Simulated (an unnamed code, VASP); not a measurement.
# Cross-check of C (amorphous carbon) between VASP and the unnamed code

Aim: how closely do two programs agree when they are given the same cell, functional and k mesh? Of the first pair: The structure shown is the start of the unnamed-code relaxation below; VASP solves that cell, so the two are compared at the walk's first step.

Main program and level: unnamed code; plane waves, with VASP 6.6.1 beside it; PBEsol.

### Step 1. Starting point

The cell holds 100 atoms: 100 C. Cell: a = 10.470 Å, b = 10.470 Å, c = 10.470 Å, α = 90.0°, β = 90.0°, γ = 90.0°. As first built, before any earlier steps moved the atoms or strained the cell (in the runner's words): 100 atoms (100 C) placed at random at 1.74 g/cm^3, melted at 5500 K for 10 ps at fixed volume with the LCBOP (Los and Fasolino, Phys. Rev. B 68, 024107 (2003)). Quenched from 5500 K to 300 K at 100 K/ps and fixed volume, held 5 ps.

### Step 2. The unnamed code: relaxation, PBEsol

The unnamed code runs on its default PAW (the set named soft_2) files.

The two programs are compared at the cell with which this relaxation starts, whose forces are those of its first step.

The input, input.yaml:

```yaml
crystal:
  lattice:
    - [10.4695, 0.0, 0.0]
    - [0.0, 10.4695, 0.0]
    - [0.0, 0.0, 10.4695]
  atoms:
    - { symbol: C, position: [0.17934, 0.17009, 0.12544] }
    - { symbol: C, position: [0.13178, 0.48474, 0.8677] }
    - { symbol: C, position: [0.63035, 0.62009, 0.10381] }
    - { symbol: C, position: [0.09742, 0.03234, 0.66088] }
    - { symbol: C, position: [0.50851, 0.68335, 0.08636] }
    - { symbol: C, position: [0.65342, 0.31829, 0.51992] }
    - { symbol: C, position: [0.71839, 0.61938, 0.99894] }
    - { symbol: C, position: [0.13724, 0.70874, 0.74939] }
    - { symbol: C, position: [0.18089, 0.94138, 0.11302] }
    - { symbol: C, position: [0.80267, 0.03386, 0.69708] }
    - { symbol: C, position: [0.74258, 0.81413, 0.87377] }
    - { symbol: C, position: [0.26718, 0.82372, 0.28909] }
    - { symbol: C, position: [0.11683, 0.94741, 0.76178] }
    - { symbol: C, position: [0.93668, 0.62184, 0.5519] }
    - { symbol: C, position: [0.17415, 0.25421, 0.57575] }
    - { symbol: C, position: [0.11083, 0.61708, 0.84724] }
    - { symbol: C, position: [0.80247, 0.51862, 0.80423] }
    - { symbol: C, position: [0.27667, 0.34284, 0.55601] }
    - { symbol: C, position: [0.96581, 0.37252, 0.54971] }
    - { symbol: C, position: [0.15755, 0.01728, 0.34324] }
    - { symbol: C, position: [0.155, 0.05472, 0.19452] }
    - { symbol: C, position: [0.4539, 0.39295, 0.72393] }
    - { symbol: C, position: [0.27225, 0.62636, 0.16321] }
    - { symbol: C, position: [0.42673, 0.16071, 0.89873] }
    - { symbol: C, position: [0.03134, 0.9766, 0.55525] }
    - { symbol: C, position: [0.03546, 0.73474, 0.38493] }
    - { symbol: C, position: [0.90541, 0.77093, 0.03953] }
    - { symbol: C, position: [0.89552, 0.78815, 0.17728] }
    - { symbol: C, position: [0.64772, 0.90937, 0.90059] }
    - { symbol: C, position: [0.8394, 0.88926, 0.6683] }
[... 64 atom lines left out ...]
    - { symbol: C, position: [0.90482, 0.41248, 0.77305] }
    - { symbol: C, position: [0.08681, 0.24285, 0.90921] }
    - { symbol: C, position: [0.83693, 0.21882, 0.01021] }
    - { symbol: C, position: [0.29358, 0.85324, 0.62913] }
    - { symbol: C, position: [0.35264, 0.39312, 0.93411] }
    - { symbol: C, position: [0.19746, 0.23005, 0.99261] }
kpoints:
  mp_grid: { grid: [1, 1, 1] }
hamiltonian:
  xc: pbesol
scf:
  occupations: { method: fermi_dirac, width: 0.05 }
output:
  forces: true
relax:
  f_tol: 0.05
  max_steps: 150
  cell: {}
```

The run is started by

```sh
> dft run input.yaml --threads 4 --pin off --max-ram 8192MiB --backend cpu --events-out ev --progress --plain --runs-dir out
```

Numbers of over 12 decimals in the logs are rounded to 6 here.

Log:

```text
Engine: dft, x86_64-unknown-linux-gnu
Pseudopotentials: kind: paw
Pseudopotential: C, paw, valence charge 4, recommended cutoff 420 eV (normal), C.paw
Functional definition: PBEsol
  exchange = pbesol_x
  correlation = pbesol_c
Crystal: 100 atoms, lattice volume = 1147.566 Å³
Basis set: ecut = 420 eV, 22575 PW (Γ), exchange–correlation on 144×144×144 points (8 copies of the dense FFT grid, shifted against one another)
Bands: 300, of which v1, the nominal top of the filled ones, is band 200 counted from 1 (199 counted from 0)
Symmetry: 1 space group operations
Space group: P1 (ITA 1), of the structure as read, at distance tolerance 1.0e-4 Å
k-points: 1
Non-local potential: C, projectors of the file, l = 0: 2, l = 1: 2, l = 2: 1
PAW form: soft (Blöchl's): semilocal exchange-correlation on the pseudo side does not see the compensation charge
PAW frozen core: C, regenerated for the run's functional, and the local potential with it (the file was generated under x = pbe(κ = 0.804, μ = 0.219515), c = pbe(β = 0.066725))
PAW one-centre angular grid: C, 110 points (default); XC on 64 Gauss nodes
Initial density: superposition of atomic densities (neutral atoms: chi_scale 0, normalization atom), corrected by the library's trained network
Initial wavefunctions: pseudopotential atomic-orbital guess
Functional: x = pbesol(κ = 0.804, μ = 0.123457), c = pbesol(β = 0.046)
SCF iter   1: F=—  HF=-24561.241293 eV  |F-HF|=—  |Δ(HF+E_count)|=         —  Δρ=1.42e-2  dr2=4.34e0  ethr=1.77e-3  ⟨swp⟩=5.0  Hψ=1207  notcnv=0  defer=70
preconditioner: auto → LDOS  [metal: Δε(μ)=0.098 eV  Ē_g=13.140 eV  σ=0.050 eV  W_gap=0.46  n_scr=250 (ndim 8)  ℏωp=21.9 eV  f_vac=0.168  D(μ)=20.11/eV (n_scr^D=92)  β→1.0]
SCF iter   2: F=—  HF=-24560.716279 eV  |F-HF|=—  |Δ(HF+E_count)|=   5.25e-1  Δρ=6.15e-3  dr2=6.49e-1  ethr=1.08e-3  ⟨swp⟩=3.0  Hψ=522  notcnv=0  defer=76
SCF iter   3: F=—  HF=-24560.634446 eV  |F-HF|=—  |Δ(HF+E_count)|=   8.18e-2  Δρ=2.41e-3  dr2=1.14e-1  ethr=1.62e-4  ⟨swp⟩=4.0  Hψ=399  notcnv=0  defer=76
SCF iter   4: F=—  HF=-24560.622526 eV  |F-HF|=—  |Δ(HF+E_count)|=   1.19e-2  Δρ=8.84e-4  dr2=1.51e-2  ethr=2.84e-5  ⟨swp⟩=2.0  Hψ=372  notcnv=0  defer=76
SCF iter   5: F=—  HF=-24560.621326 eV  |F-HF|=—  |Δ(HF+E_count)|=   1.20e-3  Δρ=3.85e-4  dr2=2.52e-3  ethr=3.76e-6  ⟨swp⟩=3.0  Hψ=468  notcnv=0  defer=76
SCF iter   6: F=—  HF=-24560.621167 eV  |F-HF|=—  |Δ(HF+E_count)|=   1.59e-4  Δρ=1.63e-4  dr2=4.39e-4  ethr=6.29e-7  ⟨swp⟩=2.0  Hψ=309  notcnv=0  defer=76
SCF iter   7: F=—  HF=-24560.621148 eV  |F-HF|=—  |Δ(HF+E_count)|=   1.95e-5  Δρ=7.18e-5  dr2=8.41e-5  ethr=1.10e-7  ⟨swp⟩=2.0  Hψ=371  notcnv=0  defer=76
SCF iter   8: F=—  HF=-24560.622446 eV  |F-HF|=—  |Δ(HF+E_count)|=   1.30e-3  Δρ=2.76e-5  dr2=1.20e-5  ethr=2.10e-8  ⟨swp⟩=2.0  Hψ=435  notcnv=0  defer=76
SCF iter   9: F=—  HF=-24560.622445 eV  |F-HF|=—  |Δ(HF+E_count)|=   4.38e-7  Δρ=1.15e-5  dr2=1.91e-6  ethr=3.01e-9  ⟨swp⟩=2.0  Hψ=371  notcnv=0  defer=76
SCF iter  10: F=—  HF=-24560.622445 eV  |F-HF|=—  |Δ(HF+E_count)|=   6.39e-8  Δρ=5.28e-6  dr2=4.32e-7  ethr=4.78e-10  ⟨swp⟩=2.0  Hψ=375  notcnv=0  defer=76
SCF iter  11: F=-24560.622445 eV  HF=-24560.622445 eV  |F-HF|=6.35e-8  |Δ(HF+E_count)|=   1.08e-8  Δρ=2.33e-6  dr2=8.98e-8  ethr=2.50e-11  ⟨swp⟩=4.0  Hψ=856  notcnv=0
SCF 1 converged in 11 iterations: F = -24560.622445 eV  dr2 = 8.98e-8
  greatest PAW one-centre occupation: 0.684 electrons in one spin orbital (limit 2), on the C atom at site 57 (counted from 0), in its partial waves of l = 0
relax step   1: F+E_penalty+E_count = -24560.62244501 eV  Δ(F+E_penalty+E_count) = +0.000e0 eV  max|allowed force component| = 4.972e0 eV/Å  Δτ_max = 0.0000 Å  P = -15.996 GPa  Ω = 1147.566 Å³  (11 SCF iters, dr2 threshold 1.00e-7 eV, accepted)
Crystal: 100 atoms, lattice volume = 1088.252 Å³
Basis set: ecut = 420 eV, 21279 PW (Γ), exchange–correlation on 144×144×144 points (8 copies of the dense FFT grid, shifted against one another)
Initial density: handed on by an earlier stage of this run
Initial wavefunctions: those handed on with the density
iter 1 solved again at ethr=1.07e-3 eV; its pass at ethr=3.10e-3 eV (dr2=4.29e0 eV) is discarded
SCF iter   1: F=—  HF=-24574.204117 eV  |F-HF|=—  |Δ(HF+E_count)|=         —  Δρ=2.08e-2  dr2=4.39e0  ethr=1.07e-3  ⟨swp⟩=6.0  Hψ=1373  notcnv=0
preconditioner: auto → LDOS  [insulator: Δε(μ)=0.152 eV  Ē_g=13.577 eV  σ=0.050 eV  W_gap=0.64  n_scr=250 (ndim 8)  ℏωp=22.5 eV  f_vac=0.147  D(μ)=17.74/eV (n_scr^D=82)  ε∞_Penn≈3.7  β→1.0]
SCF iter   2: F=—  HF=-24573.044469 eV  |F-HF|=—  |Δ(HF+E_count)|=    1.16e0  Δρ=9.12e-3  dr2=1.13e0  ethr=1.07e-3  ⟨swp⟩=3.0  Hψ=616  notcnv=0
SCF iter   3: F=—  HF=-24572.750611 eV  |F-HF|=—  |Δ(HF+E_count)|=   2.94e-1  Δρ=2.56e-3  dr2=1.08e-1  ethr=2.81e-4  ⟨swp⟩=2.0  Hψ=503  notcnv=0  defer=81
[...]
0.014184      -0.011755      -0.011884
       -0.011755       0.016733      -0.009861
       -0.011883      -0.009861       0.008419
  P = ⅓ Tr σ = 0.0131 GPa (0.131 kbar)
--- Relaxed structure (42 steps of the walk, 38 accepted, 2 SCFs on fresh bases) ---
  F+E_penalty+E_count = -24584.73895596 eV   max|allowed force component| = 1.276e-2 eV/Å   (the final SCF, on the basis selected at the relaxed cell)
  cell:  # Å, volume = 1008.1910 Å³
    - [10.099446, -0.193747, -0.463468]
    - [-0.193747, 9.992417, -0.266417]
    - [-0.463468, -0.266417, 10.022787]
  atoms:
    - { symbol: C, position: [0.179662, 0.174713, 0.108224] }
    - { symbol: C, position: [0.115228, 0.505906, 0.890571] }
    - { symbol: C, position: [0.636790, 0.605933, 0.110678] }
    - { symbol: C, position: [0.103835, 0.045014, 0.639026] }
    - { symbol: C, position: [0.510859, 0.671130, 0.097939] }
    - { symbol: C, position: [0.665088, 0.313990, 0.528955] }
    - { symbol: C, position: [0.705355, 0.618689, 0.990803] }
    - { symbol: C, position: [0.098805, 0.707095, 0.754496] }
    - { symbol: C, position: [0.158929, 0.949450, 0.091895] }
    - { symbol: C, position: [0.798996, 0.027253, 0.688413] }
    - { symbol: C, position: [0.730452, 0.819269, 0.855260] }
    - { symbol: C, position: [0.236469, 0.806594, 0.272315] }
    - { symbol: C, position: [0.098037, 0.970879, 0.760572] }
    - { symbol: C, position: [1.030842, 0.631028, 0.634743] }
    - { symbol: C, position: [0.196539, 0.244974, 0.539748] }
    - { symbol: C, position: [0.124109, 0.650923, 0.875017] }
    - { symbol: C, position: [0.801793, 0.536060, 0.790241] }
    - { symbol: C, position: [0.313426, 0.334841, 0.559449] }
    - { symbol: C, position: [1.013794, 0.388955, 0.557524] }
    - { symbol: C, position: [0.158713, 0.025999, 0.322522] }
    - { symbol: C, position: [0.168661, 0.070250, 0.182769] }
    - { symbol: C, position: [0.492816, 0.370346, 0.755574] }
    - { symbol: C, position: [0.303306, 0.595061, 0.208852] }
    - { symbol: C, position: [0.425924, 0.166397, 0.912797] }
[...]
- { symbol: C, position: [0.469092, 0.789890, 0.027950] }
    - { symbol: C, position: [0.331826, 0.268473, 0.956689] }
    - { symbol: C, position: [0.896006, 0.427604, 0.770398] }
    - { symbol: C, position: [0.071079, 0.270652, 0.909583] }
    - { symbol: C, position: [0.788484, 0.260941, -0.017618] }
    - { symbol: C, position: [0.260297, 0.851159, 0.615925] }
    - { symbol: C, position: [0.345242, 0.401766, 0.942305] }
    - { symbol: C, position: [0.195441, 0.238831, 0.997187] }
```

Wall time 2.4 min (4 threads of AMD EPYC 9R45 (Zen 5), shared host); peak memory 1.3 GiB.

In the SCF lines HF is the Harris–Foulkes energy and dr2 the Hartree energy of the density residual, in eV; the loop may stop once dr2 is under the threshold and the program's other checks hold. Hψ counts applications of the Hamiltonian.

### Step 3. VASP: single point, PBEsol, start cell, pair 1

The same cell, functional, mesh and smearing now go to VASP, with its own data sets.

Lines of VASP's logs that name or quote its potential files are left out.

The input, INCAR:

```
SYSTEM = C
PREC = Accurate
ENCUT = 520
EDIFF = 1E-06
NELM = 120
ISMEAR = -1
SIGMA = 0.05
LREAL = Auto
ALGO = Normal
GGA = PS
NBANDS = 272
LORBIT = 11
LWAVE = .FALSE.
LCHARG = .FALSE.
ISIF = 2
LASPH = .TRUE.
GGA_COMPAT = .FALSE.
EFERMI = MIDGAP
NCORE = 2
```

The input, POSCAR:

```
C
1.0
   10.4695000000      0.0000000000      0.0000000000
    0.0000000000     10.4695000000      0.0000000000
    0.0000000000      0.0000000000     10.4695000000
C
100
Direct
    0.1793399876      0.1700940828      0.1254405655
    0.1317827977      0.4847413917      0.8677014184
    0.6303452887      0.6200869191      0.1038062945
    0.0974163045      0.0323415636      0.6608816085
    0.5085056593      0.6833468647      0.0863556044
    0.6534218444      0.3182864511      0.5199197669
    0.7183915182      0.6193801041      0.9989397774
    0.1372367353      0.7087444482      0.7493863126
    0.1808873394      0.9413821099      0.1130235446
    0.8026744353      0.0338602608      0.6970820001
    0.7425760543      0.8141267491      0.8737666555
    0.2671760829      0.8237165099      0.2890873490
    0.1168346148      0.9474091408      0.7617842304
    0.9366827451      0.6218444052      0.5518983715
    0.1741534935      0.2542146234      0.5757486031
    0.1108266870      0.6170781795      0.8472419886
    0.8024738526      0.5186207555      0.8042313387
    0.2766703281      0.3428434978      0.5560055399
    0.9658054348      0.3725201777      0.5497110655
    0.1575528917      0.0172787621      0.3432446631
    0.1550026267      0.0547208558      0.1945174077
    0.4538994221      0.3929509528      0.7239314198
    0.2722479584      0.6263622905      0.1632074120
    0.4267252495      0.1607144563      0.8987344190
    0.0313386504      0.9765986914      0.5552509671
    0.0354553704      0.7347437796      0.3849276470
    0.9054109556      0.7709346196      0.0395338841
    0.8955155452      0.7881465208      0.1772768518
    0.6477195664      0.9093652992      0.9005874206
    0.8394001624      0.8892592769      0.6683031663
[... 64 atom lines left out ...]
    0.9048187593      0.4124838818      0.7730455132
    0.0868140790      0.2428482736      0.9092124743
    0.8369263098      0.2188165624      0.0102106118
    0.2935765796      0.8532403649      0.6291322413
    0.3526433927      0.3931228807      0.9341133770
    0.1974592865      0.2300491905      0.9926070968
```

The input, KPOINTS:

```
Automatic mesh
0
Gamma
1 1 1
0 0 0
```

The projector-augmented-wave data sets are C (PBE family, release 64).

The run is started by

```sh
> mpirun -np 8 vasp_gam
```

Log:

```text
[banner, memory and clock lines left out]
running    8 mpi-ranks, on    1 nodes
[...]
|                                                                             |
|               ----> ADVICE to this user running VASP <----                  |
|                                                                             |
|     You enforced a specific xc type in the INCAR file but a different       |
|     [... a line on the potential file left out ...]
|     I HOPE YOU KNOW WHAT YOU ARE DOING!                                     |
|                                                                             |

 LDA part: xc-table for (Slater+PW92), standard interpolation
 POSCAR, INCAR and KPOINTS ok, starting setup
[...]
entering main loop
       N       E                     dE             d eps       ncg     rms          rms(c)
DAV:   1     0.283287681437E+04    0.28329E+04   -0.22174E+05   552   0.142E+03
DAV:   2    -0.598265023145E+03   -0.34311E+04   -0.32471E+04   720   0.323E+02
DAV:   3    -0.887769808486E+03   -0.28950E+03   -0.28021E+03   632   0.943E+01
DAV:   4    -0.897676183097E+03   -0.99064E+01   -0.98289E+01   680   0.185E+01
[...]
DAV:  22    -0.856575984515E+03   -0.23923E-05   -0.18675E-06   464   0.299E-03    0.275E-03
DAV:  23    -0.856575985653E+03   -0.11378E-05   -0.67683E-07   352   0.195E-03    0.167E-03
DAV:  24    -0.856575986235E+03   -0.58215E-06   -0.32919E-07   336   0.130E-03
   1 F= -.85657599E+03 E0= -.85646649E+03  d E =-.218993E+00
```

OUTCAR, selected parts (step 3):

```text
  FREE ENERGIE OF THE ION-ELECTRON SYSTEM (eV)
  ---------------------------------------------------
  free  energy   TOTEN  =      -856.5759862347 eV

  energy  without entropy=     -856.3569935571  energy(sigma->0) =     -856.46648990
```

The gap is under twice the smearing width, so the edge states are partly filled and the run can't tell a small gap from a semimetal.

(Continued in part 2 of 2.)

[Lines on the potential files, build, host, timing and source positions are cut from VASP's logs without a mark.]

[Logs are printed without paths, hosts, clocks, repeated set-up lines and the standing remarks that a program may print on its own settings, such as how far it seeks lower states.]

[Hosts, paths, dates, database ids (printed as entryN), source tags and the programs' standing remarks are cut or masked in the printed files.]

[VASP runs that did not converge can be left out without a line of their own.]
